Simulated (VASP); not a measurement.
## IrRu under changes of volume

One of the cells (14.202 Å³/atom); the others are scaled copies at fixed shape and fractional positions:

```xyz
2
Lattice="2.7430 0.0000 0.0000 -1.3715 2.3755 0.0000 0.0000 0.0000 4.3594" Properties=species:S:1:pos:R:3 pbc="T T T"
Ir    0.0000    0.0000    2.1797
Ru    1.3715    0.7918    0.0000
```

The cell comes from a database or a generator and needn't be the stable form of this composition.

| Item | Value |
| --- | --- |
| Program | VASP 6.6.1 |
| Functional | PBE |
| Potentials or basis | VASP PAW PBE potentials, release 64 (Ir, Ru_pv) |
| Cutoff | 520 eV |
| k mesh | 11 × 11 × 6 |
| Occupations | fermi-dirac, width 0.05 eV |
| Spin | no spin polarisation |

| volume (Å³/atom) | energy over the lowest point (meV/atom) | pressure (GPa) |
| --- | --- | --- |
| 13.089 | ? | ? |
| 13.367 | 49.13 | 21.6 |
| 13.645 | 19.18 | 13.0 |
| 14.202 | 0.00 | -1.4 |
| 14.481 | 7.78 | -7.5 |
| 14.759 | 25.42 | -12.8 |

Question: What does the run at 13.089 Å³/atom give?

Answer: Energy over the lowest point 94.93 meV/atom; pressure 31.2 GPa.

Worked out: A Birch-Murnaghan fit of order 3 (a polynomial in V^(-2/3)) to the other rows has its minimum at 14.14 Å³/atom with B0 = V·E''(V) = 333 GPa and B' = 5.1 at fixed shape and positions, which overstates the stiffness. It gives 94.96 meV/atom at 13.089 Å³/atom, against the run's 94.93, and -dE/dV = 31.4 GPa, against 31.2.

Energies are extrapolated to zero smearing.

Run times: 6 timed runs behind this (PBE equation of state; inputs of 2 atoms) took 16 to 22 s of wall time each (median 17 s), on one MPI rank of Intel Xeon 6975P-C (Granite Rapids). Launch command: `mpirun -np 1 vasp_std > vasp.out`. The hosts were shared, so the times are rough.
